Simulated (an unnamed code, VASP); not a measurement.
# Al2O3 (Corundum) in two plane-wave programs

One calculation is typed for both programs; each brings its own data sets. How far apart do they land? The cell is taken from a series of runs on this material, whose earlier steps may have relaxed, scaled, displaced or heated it; both programs get it as it stands.

Method: plane waves, with VASP 6.6.1 beside it; PBE, in the unnamed code.

**1. Starting point**

It takes space group R-3c (No. 167, trigonal). The conventional cell has a = 4.809 Å, b = 4.809 Å, c = 13.123 Å, α = 90.00°, β = 90.00°, γ = 120.00°. Nearest to Al lie 6 O at 1.87 to 1.99 Å. O has 4 Al at 1.87 to 1.99 Å nearest. Farther neighbours and most contacts between anions are not listed.

**2. VASP: single point, PBE**

With cell and atoms fixed, the geometry can't cause a difference; cores, projectors, grids and the points listed under the comparison can.

Lines of VASP's logs that name or quote its potential files are left out.

The input, INCAR:

```
SYSTEM = Al2O3
PREC = Accurate
ENCUT = 600
EDIFF = 1E-06
NELM = 120
ISMEAR = -1
SIGMA = 0.02
LREAL = .FALSE.
ALGO = Normal
GGA = PE
NBANDS = 34
LORBIT = 11
LWAVE = .FALSE.
LCHARG = .FALSE.
ISIF = 2
LASPH = .TRUE.
GGA_COMPAT = .FALSE.
EFERMI = MIDGAP
KPAR = 2
```

The input, POSCAR:

```
Al2O3
1.0
    2.4043564038      1.3881558169      4.3744954554
   -2.4043564038      1.3881558169      4.3744954554
    0.0000000000     -2.7763116339      4.3744954554
Al O
4 6
Direct
    0.3521457860      0.3521457860      0.3521457860
    0.1478542140      0.1478542140      0.1478542140
    0.6478542140      0.6478542140      0.6478542140
    0.8521457860      0.8521457860      0.8521457860
    0.5561701124      0.9438298876      0.2500000000
    0.2500000000      0.5561701124      0.9438298876
    0.9438298876      0.2500000000      0.5561701124
    0.4438298876      0.0561701124      0.7500000000
    0.7500000000      0.4438298876      0.0561701124
    0.0561701124      0.7500000000      0.4438298876
```

The input, KPOINTS:

```
Automatic mesh
0
Gamma
6 6 6
0 0 0
```

The projector-augmented-wave data sets are Al and O (PBE family, release 64).

The run is started by

```sh
> mpirun -np 2 vasp_std
```

Numbers of over 12 decimals in the logs are rounded to 6 here.

Log:

```text
[banner, memory and clock lines left out]
running    2 mpi-ranks, on    1 nodes
 distrk:  each k-point on    1 cores,    2 groups
 distr:  one band on    1 cores,    1 groups

 POSCAR found type information on POSCAR AlO
 POSCAR found :  2 types and      10 ions
 LDA part: xc-table for (Slater+PW92), standard interpolation
 POSCAR, INCAR and KPOINTS ok, starting setup
 FFT: planning ... GRIDC
 FFT: planning ... GRID_SOFT
 FFT: planning ... GRID
 WAVECAR not read
 entering main loop
       N       E                     dE             d eps       ncg     rms          rms(c)
DAV:   1     0.251817706981E+03    0.25182E+03   -0.27529E+04  2176   0.151E+03
DAV:   2    -0.684083889487E+02   -0.32023E+03   -0.30874E+03  2798   0.304E+02
DAV:   3    -0.826778759748E+02   -0.14269E+02   -0.14215E+02  2778   0.660E+01
DAV:   4    -0.827939931722E+02   -0.11612E+00   -0.11603E+00  2720   0.683E+00
DAV:   5    -0.827954406208E+02   -0.14474E-02   -0.14472E-02  2752   0.765E-01    0.174E+01
DAV:   6    -0.747651725375E+02    0.80303E+01   -0.29839E+01  2652   0.292E+01    0.591E+00
DAV:   7    -0.748110311182E+02   -0.45859E-01   -0.85332E-01  2668   0.462E+00    0.327E+00
DAV:   8    -0.748277570623E+02   -0.16726E-01   -0.89807E-02  2644   0.235E+00    0.681E-01
DAV:   9    -0.748316505973E+02   -0.38935E-02   -0.21486E-02  2776   0.803E-01    0.310E-01
DAV:  10    -0.748323338835E+02   -0.68329E-03   -0.86284E-04  2482   0.179E-01    0.731E-02
DAV:  11    -0.748322894386E+02    0.44445E-04   -0.39646E-04  2734   0.113E-01    0.224E-02
DAV:  12    -0.748322924339E+02   -0.29953E-05   -0.23669E-05  2536   0.294E-02    0.632E-03
DAV:  13    -0.748322917846E+02    0.64936E-06   -0.43103E-06  2710   0.115E-02
   1 F= -.74832292E+02 E0= -.74832292E+02  d E =0.000000E+00
```

Parts of OUTCAR (step 2):

```text
ion  position               nearest neighbor table
   1  0.352  0.352  0.352-   9 1.87   8 1.87  10 1.87   7 1.99   6 1.99   5 1.99   2 2.68   3 2.82
                             3 2.82   3 2.82   2 3.25   2 3.25   2 3.25
   2  0.148  0.148  0.148-  10 1.87   8 1.87   9 1.87   6 1.99   7 1.99   5 1.99   1 2.68   4 2.82
                             4 2.82   4 2.82   1 3.25   1 3.25   1 3.25
   3  0.648  0.648  0.648-   6 1.87   5 1.87   7 1.87  10 1.99   9 1.99   8 1.99   4 2.68   1 2.82
                             1 2.82   1 2.82   4 3.25   4 3.25   4 3.25
   4  0.852  0.852  0.852-   7 1.87   5 1.87   6 1.87   9 1.99  10 1.99   8 1.99   3 2.68   2 2.82
                             2 2.82   2 2.82   3 3.25   3 3.25   3 3.25
   5  0.556  0.944  0.250-   3 1.87   4 1.87   1 1.99   2 1.99
   6  0.250  0.556  0.944-   3 1.87   4 1.87   2 1.99   1 1.99
   7  0.944  0.250  0.556-   4 1.87   3 1.87   1 1.99   2 1.99
   8  0.444  0.056  0.750-   1 1.87   2 1.87   3 1.99   4 1.99
   9  0.750  0.444  0.056-   1 1.87   2 1.87   4 1.99   3 1.99
  10  0.056  0.750  0.444-   2 1.87   1 1.87   3 1.99   4 1.99

  LATTYP: Found a trigonal (rhomboedric) cell.
 ALAT       =     5.1811308397
 COS(alpha) =     0.5692963368

 Subroutine GETGRP returns: Found 12 space group operations
 (whereof  6 operations were pure point group operations)

The static configuration has the point symmetry S_6 .
 The point group associated with its full space group is D_3d.

 Found     32 irreducible k-points:

   k-points           NKPTS =     32   k-points in BZ     NKDIM =     32   number of bands    NBANDS=     34

   dimension x,y,z NGX =    42 NGY =   42 NGZ =   42
   dimension x,y,z NGXF=    84 NGYF=   84 NGZF=   84

   ENCUT  =  600.0 eV  44.10 Ry    6.64 a.u.  10.35 10.35 10.35*2*pi/ulx,y,z

   NELECT =      48.0000    total number of electrons

 k-points in reciprocal lattice and weights: Automatic mesh
   0.00000000  0.00000000  0.00000000       0.005
   0.16666667  0.00000000  0.00000000       0.028
   0.33333333  0.00000000 -0.00000000       0.028
   0.50000000 -0.00000000  0.00000000       0.014
   0.16666667  0.16666667  0.00000000       0.028
   0.33333333  0.16666667 -0.00000000       0.056
   0.50000000  0.16666667  0.00000000       0.056
  -0.33333333  0.16666667  0.00000000       0.056
  -0.16666667  0.16666667  0.00000000       0.028
[...]
-0.33333333  0.50000000  0.33333333       0.028
   0.50000000  0.50000000  0.50000000       0.005

 average (electrostatic) potential at core
       1 -71.9147       2 -71.9147       3 -71.9147       4 -71.9147       5 -67.3646
       6 -67.3646       7 -67.3646       8 -67.3646       9 -67.3646      10 -67.3646

 E-fermi :   8.7213

 k-point     1 :       0.0000    0.0000    0.0000
  band No.  band energies     occupation
    ...
     20       5.3389      2.00000
     21       5.3389      2.00000
     22       5.7655      2.00000
     23       5.7655      2.00000
     24       5.7970      2.00000
     25      11.6455      0.00000
     26      14.7018      0.00000
     27      16.1618      0.00000
     28      17.0655      0.00000
     29      17.0655      0.00000
    ...

 k-point     2 :       0.1667    0.0000    0.0000
  band No.  band energies     occupation
    ...
     20       4.9576      2.00000
     21       5.1541      2.00000
     22       5.4727      2.00000
     23       5.7300      2.00000
     24       5.7549      2.00000
     25      12.2815      0.00000
     26      15.1979      0.00000
     27      15.7680      0.00000
     28      16.7497      0.00000
     29      16.7638      0.00000
    ...

 k-point     3 :       0.3333    0.0000   -0.0000
  band No.  band energies     occupation
    ...
     20       4.4774      2.00000
     21       4.9954      2.00000
     22       5.2823      2.00000
     23       5.5920      2.00000
     24       5.6305      2.00000
     25      13.5985      0.00000
     26      15.2979      0.00000
     27      15.6807      0.00000
     28      15.9891      0.00000
     29      16.4829      0.00000
    ...

  Total       -0.2525090     -0.2525090     -0.2675063      0.0000000      0.0000000      0.0000000
  in kB       -4.6181830     -4.6181830     -4.8924723      0.0000000      0.0000000      0.0000000
  external PRESSURE =      -4.7096128 kB  Pullay stress =       0.0000000 kB

  energy-cutoff  :      600.00
  volume of cell :       87.60
      direct lattice vectors                 reciprocal lattice vectors
     2.404356404  1.388155817  4.374495455     0.207955858  0.120063371  0.076199264
    -2.404356404  1.388155817  4.374495455    -0.207955858  0.120063371  0.076199264
     0.000000000 -2.776311634  4.374495455     0.000000000 -0.240126742  0.076199264

 POSITION                                       TOTAL-FORCE (eV/Angst)
 -----------------------------------------------------------------------------------
      0.00000     -0.00000      4.62138         0.000000     -0.000000      0.003422
      0.00000     -0.00000      1.94036         0.000000      0.000000     -0.003422
      0.00000     -0.00000      8.50211         0.000000      0.000000     -0.003422
      0.00000     -0.00000     11.18312         0.000000     -0.000000      0.003422
     -0.93207      1.38816      7.65537        -0.001449     -0.000000     -0.000000
     -0.73614     -1.50128      7.65537         0.000724     -0.001255      0.000000
      1.66821      0.11312      7.65537         0.000724      0.001255      0.000000
      0.93207     -1.38816      5.46812         0.001449     -0.000000     -0.000000
      0.73614      1.50128      5.46812        -0.000724      0.001255      0.000000
     -1.66821     -0.11312      5.46812        -0.000724     -0.001255      0.000000
 -----------------------------------------------------------------------------------
    total drift:                               -0.000000      0.000000     -0.000000

  FREE ENERGIE OF THE ION-ELECTRON SYSTEM (eV)
  ---------------------------------------------------
  free  energy   TOTEN  =       -74.8322917846 eV

  energy  without entropy=      -74.8322917846  energy(sigma->0) =      -74.83229178

 total charge
# of ion       s       p       d       tot
------------------------------------------
    1        0.307   0.386   0.000   0.692
    2        0.307   0.386   0.000   0.692
    3        0.307   0.386   0.000   0.692
    4        0.307   0.386   0.000   0.692
    5        1.543   3.627   0.000   5.170
    6        1.543   3.627   0.000   5.170
    7        1.543   3.627   0.000   5.170
    8        1.543   3.627   0.000   5.170
    9        1.543   3.627   0.000   5.170
   10        1.543   3.627   0.000   5.170
--------------------------------------------------
tot         10.485  23.305   0.000  33.790

[... 3 further parts left out ...]
```

The run ends at a pressure of -0.47 GPa, with forces up to 0.0034 eV/Å.

**3. The unnamed code: single point, PBE**

The unnamed code runs on its default PAW (the set named soft_2) files.

The same cell, functional, mesh and smearing now go to the unnamed code, which takes its cutoff from its data sets.

The input, input.yaml:

```yaml
crystal:
  lattice:
    - [2.4043564038, 1.3881558169, 4.3744954554]
    - [-2.4043564038, 1.3881558169, 4.3744954554]
    - [0.0, -2.7763116339, 4.3744954554]
  atoms:
    - { symbol: Al, position: [0.352145786, 0.352145786, 0.352145786] }
    - { symbol: Al, position: [0.147854214, 0.147854214, 0.147854214] }
    - { symbol: Al, position: [0.647854214, 0.647854214, 0.647854214] }
    - { symbol: Al, position: [0.852145786, 0.852145786, 0.852145786] }
    - { symbol: O, position: [0.5561701124, 0.9438298876, 0.25] }
    - { symbol: O, position: [0.25, 0.5561701124, 0.9438298876] }
    - { symbol: O, position: [0.9438298876, 0.25, 0.5561701124] }
    - { symbol: O, position: [0.4438298876, 0.0561701124, 0.75] }
    - { symbol: O, position: [0.75, 0.4438298876, 0.0561701124] }
    - { symbol: O, position: [0.0561701124, 0.75, 0.4438298876] }
kpoints:
  mp_grid: { grid: [6, 6, 6] }
  band_path:
    path:
      - [[0.0, 0.0, 0.0], [0.5, 0.5, 0.5], [0.76623952, 0.23376048, 0.5]]
      - [[0.5, -0.23376048, 0.23376048], [0.5, 0.0, 0.0], [0.0, 0.0, 0.0], [0.36688024, -0.36688024, 0.0]]
      - [[0.63311976, 0.0, 0.36688024], [0.5, 0.0, 0.5], [0.0, 0.0, 0.0]]
    npoints: 10
hamiltonian:
  xc: pbe
scf:
  occupations: { method: fermi_dirac, width: 0.02 }
  n_extra_bands: 7
output:
  eigenvalues: true
  forces: true
  stress: true
  write_density: true
  write_potential: true
  elf: true
  volumetric_format: npy
```

The run is started by

```sh
> dft run input.yaml --threads 3 --pin off --max-ram 92160MiB --backend cuda --events-out ev --progress --plain --runs-dir out --devices 1 --max-vram 13GiB
```

Log:

```text
scf.n_extra_bands = 7 over 24 filled bands (N_el = 48.0): the run solves 31 bands
GPUs: using 1 of 1 available (devices: 1).
Engine: dft, x86_64-unknown-linux-gnu
Pseudopotentials: kind: paw
Pseudopotential: Al, paw, valence charge 3, recommended cutoff 420 eV (normal), Al.paw
Pseudopotential: O, paw, valence charge 6, recommended cutoff 420 eV (normal), O.paw
Functional definition: PBE
  parameter kappa = 0.804
  parameter beta = 0.066725
  exchange = pbe_x(kappa = kappa, mu = beta*pi^2/3)
  correlation = pbe_c(beta = beta)
device memory: the entry about to start is reckoned to put 1.6 GiB on a device that reports 38.1 GiB free (of which the cap on the GPU budget leaves the run 13.0 GiB)
GPU FFT provider: cuFFT
GPU libraries: cuBLAS 13.8.2, cuFFT 12.4.0, cuSOLVER 12.3.4
Crystal: 10 atoms, lattice volume = 87.602 Å³
Basis set: ecut = 420 eV, 1707 PW (Γ), exchange–correlation on 72×72×72 points (8 copies of the dense FFT grid, shifted against one another)
Bands: 31, of which v1, the nominal top of the filled ones, is band 24 counted from 1 (23 counted from 0)
Symmetry: 12 space group operations
Space group: R-3c (ITA 167), of the structure as read, at distance tolerance 4.4e-5 Å
k-points: 32 of 216
Non-local potential: Al, projectors of the file, l = 0: 2, l = 1: 2, l = 2: 1
Non-local potential: O, projectors of the file, l = 0: 2, l = 1: 2, l = 2: 1
PAW form: soft (Blöchl's): semilocal exchange-correlation on the pseudo side does not see the compensation charge
PAW one-centre angular grid: Al, 110 points (default); XC on 64 Gauss nodes
PAW one-centre angular grid: O, 110 points (default); XC on 64 Gauss nodes
Initial density: superposition of atomic densities (neutral atoms: chi_scale 0, normalization atom), corrected by the library's trained network
Initial wavefunctions: pseudopotential atomic-orbital guess
GPU buffer pool allocated for 46656 grid points (all kernels)
GPU transforms: local potential and band sums: pruned to the plane-wave sphere, on 36×36×36
Functional: x = pbe(κ = 0.804, μ = 0.219515), c = pbe(β = 0.066725)
SCF iter   1: F=—  HF=-5569.606582 eV  |F-HF|=—  |Δ(HF+E_count)|=         —  Δρ=1.64e-3  dr2=1.18e-3  ethr=1.77e-3  ⟨swp⟩=9.7  Hψ=5676  notcnv=0
preconditioner: auto → Resta (q_TF=auto, 2.468 Å⁻¹)  ε∞=3.8  [insulator: Δε(μ)=5.842 eV  Ē_g=16.486 eV  σ=0.020 eV  W_gap=1.00  n_scr=20 (ndim 8)  ℏωp=27.5 eV  f_vac=0.000  D(μ)=0.00/eV (n_scr^D=0)  ε∞_Penn≈3.8]
SCF iter   2: F=—  HF=-5569.608050 eV  |F-HF|=—  |Δ(HF+E_count)|=   1.47e-3  Δρ=8.78e-4  dr2=3.18e-4  ethr=2.47e-6  ⟨swp⟩=2.7  Hψ=2273  notcnv=0  defer=26
SCF iter   3: F=—  HF=-5569.608708 eV  |F-HF|=—  |Δ(HF+E_count)|=   6.58e-4  Δρ=1.57e-4  dr2=1.29e-5  ethr=6.62e-7  ⟨swp⟩=2.0  Hψ=1720  notcnv=0  defer=26
SCF iter   4: F=—  HF=-5569.608866 eV  |F-HF|=—  |Δ(HF+E_count)|=   1.58e-4  Δρ=4.26e-5  dr2=8.44e-7  ethr=2.69e-8  ⟨swp⟩=2.1  Hψ=1574  notcnv=0  defer=26
iter 5 did not close the SCF: its close was put off for the readings that it lacked (scf_convergence_deferred on its scf_iter line)
SCF iter   5: F=-5569.608867 eV  HF=-5569.608867 eV  |F-HF|=7.04e-8  |Δ(HF+E_count)|=   7.46e-7  Δρ=1.38e-5  dr2=9.72e-8  ethr=1.76e-9  ⟨swp⟩=2.0  Hψ=1727  notcnv=0  defer=26
SCF iter   6: F=-5569.608867 eV  HF=-5569.608867 eV  |F-HF|=9.00e-10  |Δ(HF+E_count)|=   2.27e-8  Δρ=2.48e-6  dr2=3.34e-9  ethr=2.02e-10  ⟨swp⟩=11.5  Hψ=6606  notcnv=0
SCF 1 converged in 6 iterations: F = -5569.608867 eV  dr2 = 3.34e-9
  greatest PAW one-centre occupation: 0.858 electrons in one spin orbital (limit 2), on the O atom at site 9 (counted from 0), in its partial waves of l = 0
device memory: the entry about to start is reckoned to put 3.2 GiB on a device that reports 36.9 GiB free (of which the cap on the GPU budget leaves the run 13.0 GiB)
NSCF: frozen V_eff on 73 k-points, pencils in batches of 32, up to order 140
SCF converged after 6 iterations
Free energy (F): -5569.608867 eV
Harris-Foulkes:  -5569.608867 eV  (|F-HF|=9.00e-10)
Internal energy: -5569.608867 eV  (E = F + TS)
E sigma→0 (E₀):  -5569.608867 eV
Fermi energy:    10.299494 eV
--- Per-component energies (eV) ---
  E_band       = 52.958556
  E_kinetic    = 1178.344941
  E_local      = -2008.442770  (includes V_loc(G=0)·N_el)
  E_nonlocal   = 323.392428
  E_hartree    = 743.808639
  E_xc         = -612.294282
  E_vxc        = -695.392670  (∫ρ·V_xc dr)
  E_paw        = -2820.981642  (= ΣΔE_a)
  E_vpaw       = -232.573778  (= ΣTr[D̂ρ^β])
  E_aug_tail   = 0.015143  (compensation charges beyond the density's cutoff)
  E_ewald      = -2373.451325
  E_smearing   = -0.000000  (= −TS)
  E_closure    = -0.000000  (closes the sum)
  Σ components = -5569.608867   (vs F -5569.608867, Δ=0.00e0)
--- Forces (eV/Å), atoms counted from 1 ---
  atom   1  Al     0.00000000    -0.00000000     0.00052294
  atom   2  Al     0.00000000     0.00000000    -0.00052294
  atom   3  Al    -0.00000000     0.00000000    -0.00052294
  atom   4  Al    -0.00000000    -0.00000000     0.00052294
  atom   5  O      0.00059636     0.00000000     0.00000000
  atom   6  O     -0.00029818     0.00051646     0.00000000
  atom   7  O     -0.00029818    -0.00051646    -0.00000000
  atom   8  O     -0.00059636    -0.00000000     0.00000000
  atom   9  O      0.00029818    -0.00051646    -0.00000000
  atom  10  O      0.00029818     0.00051646     0.00000000
  max |Σ_I F_I| component: 1.25e-18 eV/Å
--- Stress (GPa, compression-positive) ---
        0.016382       0.000000       0.000000
        0.000000       0.016382      -0.000000
       -0.000000      -0.000000       0.020368
  P = ⅓ Tr σ = 0.0177 GPa (0.177 kbar)
--- Band table (eV; the first three rows and the last of 32) ---
  k-point 0: bands = [... 20 lower, 6.8997, 7.3290, 7.3290, 7.3600, 13.2107, 16.2833, 17.7514, 18.6462, ... 3 higher]
  k-point 1: bands = [... 20 lower, 6.7162, 7.0342, 7.2927, 7.3173, 13.8462, 16.7770, 17.3556, 18.3197, ... 3 higher]
  k-point 2: bands = [... 20 lower, 6.5584, 6.8440, 7.1540, 7.1922, 15.1630, 16.8830, 17.2582, 17.5585, ... 3 higher]
  k-point 31: bands = [... 20 lower, 7.0080, 7.0080, 7.0080, 7.0080, 15.7171, 15.7171, 18.2303, 18.2303, ... 3 higher]
```

Elapsed: 6.6 s, on 1 × NVIDIA H100 80GB HBM3 (shared by up to 6 runs) with 3 threads of AMD EPYC 7R13 (Zen 3), shared host; peak memory 0.94 GiB.

**4. Differences**

Known differences besides the potentials themselves: the cutoff is 420 eV in the unnamed code and 600 eV in VASP. Total energies have different zeros and are not compared.

The two programs side by side:

| quantity | unnamed code | VASP | difference |
| --- | --- | --- | --- |
| pressure (GPa) | 0.02 | -0.47 | +0.49 |
| gap on the k mesh (eV) | 5.851 | 5.848 | +0.002 |

The largest component of a force difference here is 3 meV/Å. A gap on the mesh is an upper bound, since the band edges may lie between its points.

**5. What came out**

| Property | Result |
| --- | --- |
| difference in gap on the k mesh (single point, PBE) | 0.0022 eV |

**Reading.** The difference in gap on the k mesh is 0.0022 eV (single point, PBE), within the 0.08 eV picked in this series as the mark of a large difference. How closely two codes agree says nothing of how well the functional describes the real material.

[Lines on the potential files, build, host, timing and source positions are cut from VASP's logs without a mark.]

[Logs are printed without paths, hosts, clocks, repeated set-up lines and the standing remarks that a program may print on its own settings, such as how far it seeks lower states.]

[Hosts, paths, dates, database ids (printed as entryN), source tags and the programs' standing remarks are cut or masked in the printed files.]

[VASP runs that did not converge can be left out without a line of their own.]
